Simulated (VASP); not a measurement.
# PbSe: optical spectrum of independent particles against functional and spin-orbit coupling

PbSe, Fm-3m (no. 225), 2 atoms in the cell.

| Functional | Spin-orbit coupling | Setting moved in this group | Its value here | ε at zero frequency, electronic | Main absorption peak (eV) | Refractive index at 633 nm | Refractive index at 1064 nm | Peak of the loss function (eV) | Time (s) |
|---|---|---|---|---|---|---|---|---|---|
| PBE | no | xc | PBE | 30.92 | 2.55 | 5.31 | 5.16 | 15.3 | 3.7 |
| LDA | no | xc | LDA | 72.53 | 2.43 | 6.33 | 5.58 | 15.3 | 2.8 |
| PBEsol | no | xc | PBEsol | 49.54 | 2.49 | 5.87 | 5.40 | 15.3 | 3.5 |
| r2SCAN | no | xc | r2SCAN | 18.09 | 2.88 | 4.82 | 4.42 | 16.0 | 16 |
| TB-mBJ | no | xc | TB-mBJ | 14.66 | 3.08 | 4.82 | 4.01 | 15.6 | 16 |
| SCAN | no | xc | SCAN | 20.58 | 2.71 | 4.76 | 4.75 | 16.1 | 19 |
| PBE | yes | soc | yes | 442.89 | 2.32 | 6.17 | 6.15 | 15.3 | 13 |
| TB-mBJ | yes | soc | yes | 33.35 | 2.83 | 3.76 | 4.58 | 15.7 | 60 |

Limits: in 6 of the 8 rows: spin-orbit coupling is left out; with these heavy atoms it splits the band edges and lowers gap and onset; The 8×8×8 mesh is coarse for a spectrum: peaks stand apart that a denser mesh merges, and ε at zero frequency can be far too high in small-gap crystals.

## Input of the first row

INCAR:
```
SYSTEM = PbSe
PREC = Accurate
ENCUT = 280
ISMEAR = 0
SIGMA = 0.02
EDIFF = 1E-7
LASPH = .TRUE.
KPAR = 4
LWAVE = .TRUE.
LCHARG = .FALSE.
LOPTICS = .TRUE.
ALGO = Normal
NBANDS = 26
NEDOS = 2000
CSHIFT = 0.1
GGA = PE
```

KPOINTS:
```
k-points
0
Gamma
  8 8 8
```

POSCAR:
```
PbSe
1.0
    0.0000000000      3.0606500000      3.0606500000
    3.0606500000      0.0000000000      3.0606500000
    3.0606500000      3.0606500000      0.0000000000
Pb Se
1 1
Direct
    0.0000000000      0.0000000000      0.0000000000
    0.5000000000      0.5000000000      0.5000000000
```

Commands:
```
cat potpaw_PBE.64/Pb_d/POTCAR potpaw_PBE.64/Se/POTCAR > POTCAR
mpirun -np 4 vasp_std > vasp.out
```

INCAR of row 7 against that of the first:
```
- NBANDS = 26
+ NBANDS = 52
+ LSORBIT = .TRUE.
+ MAGMOM = 6*0
+ GGA_COMPAT = .FALSE.
```

VASP 6.6.1 took 3.7 s on 4 cores (Intel Xeon 6975P-C (Granite Rapids)), a shared host.
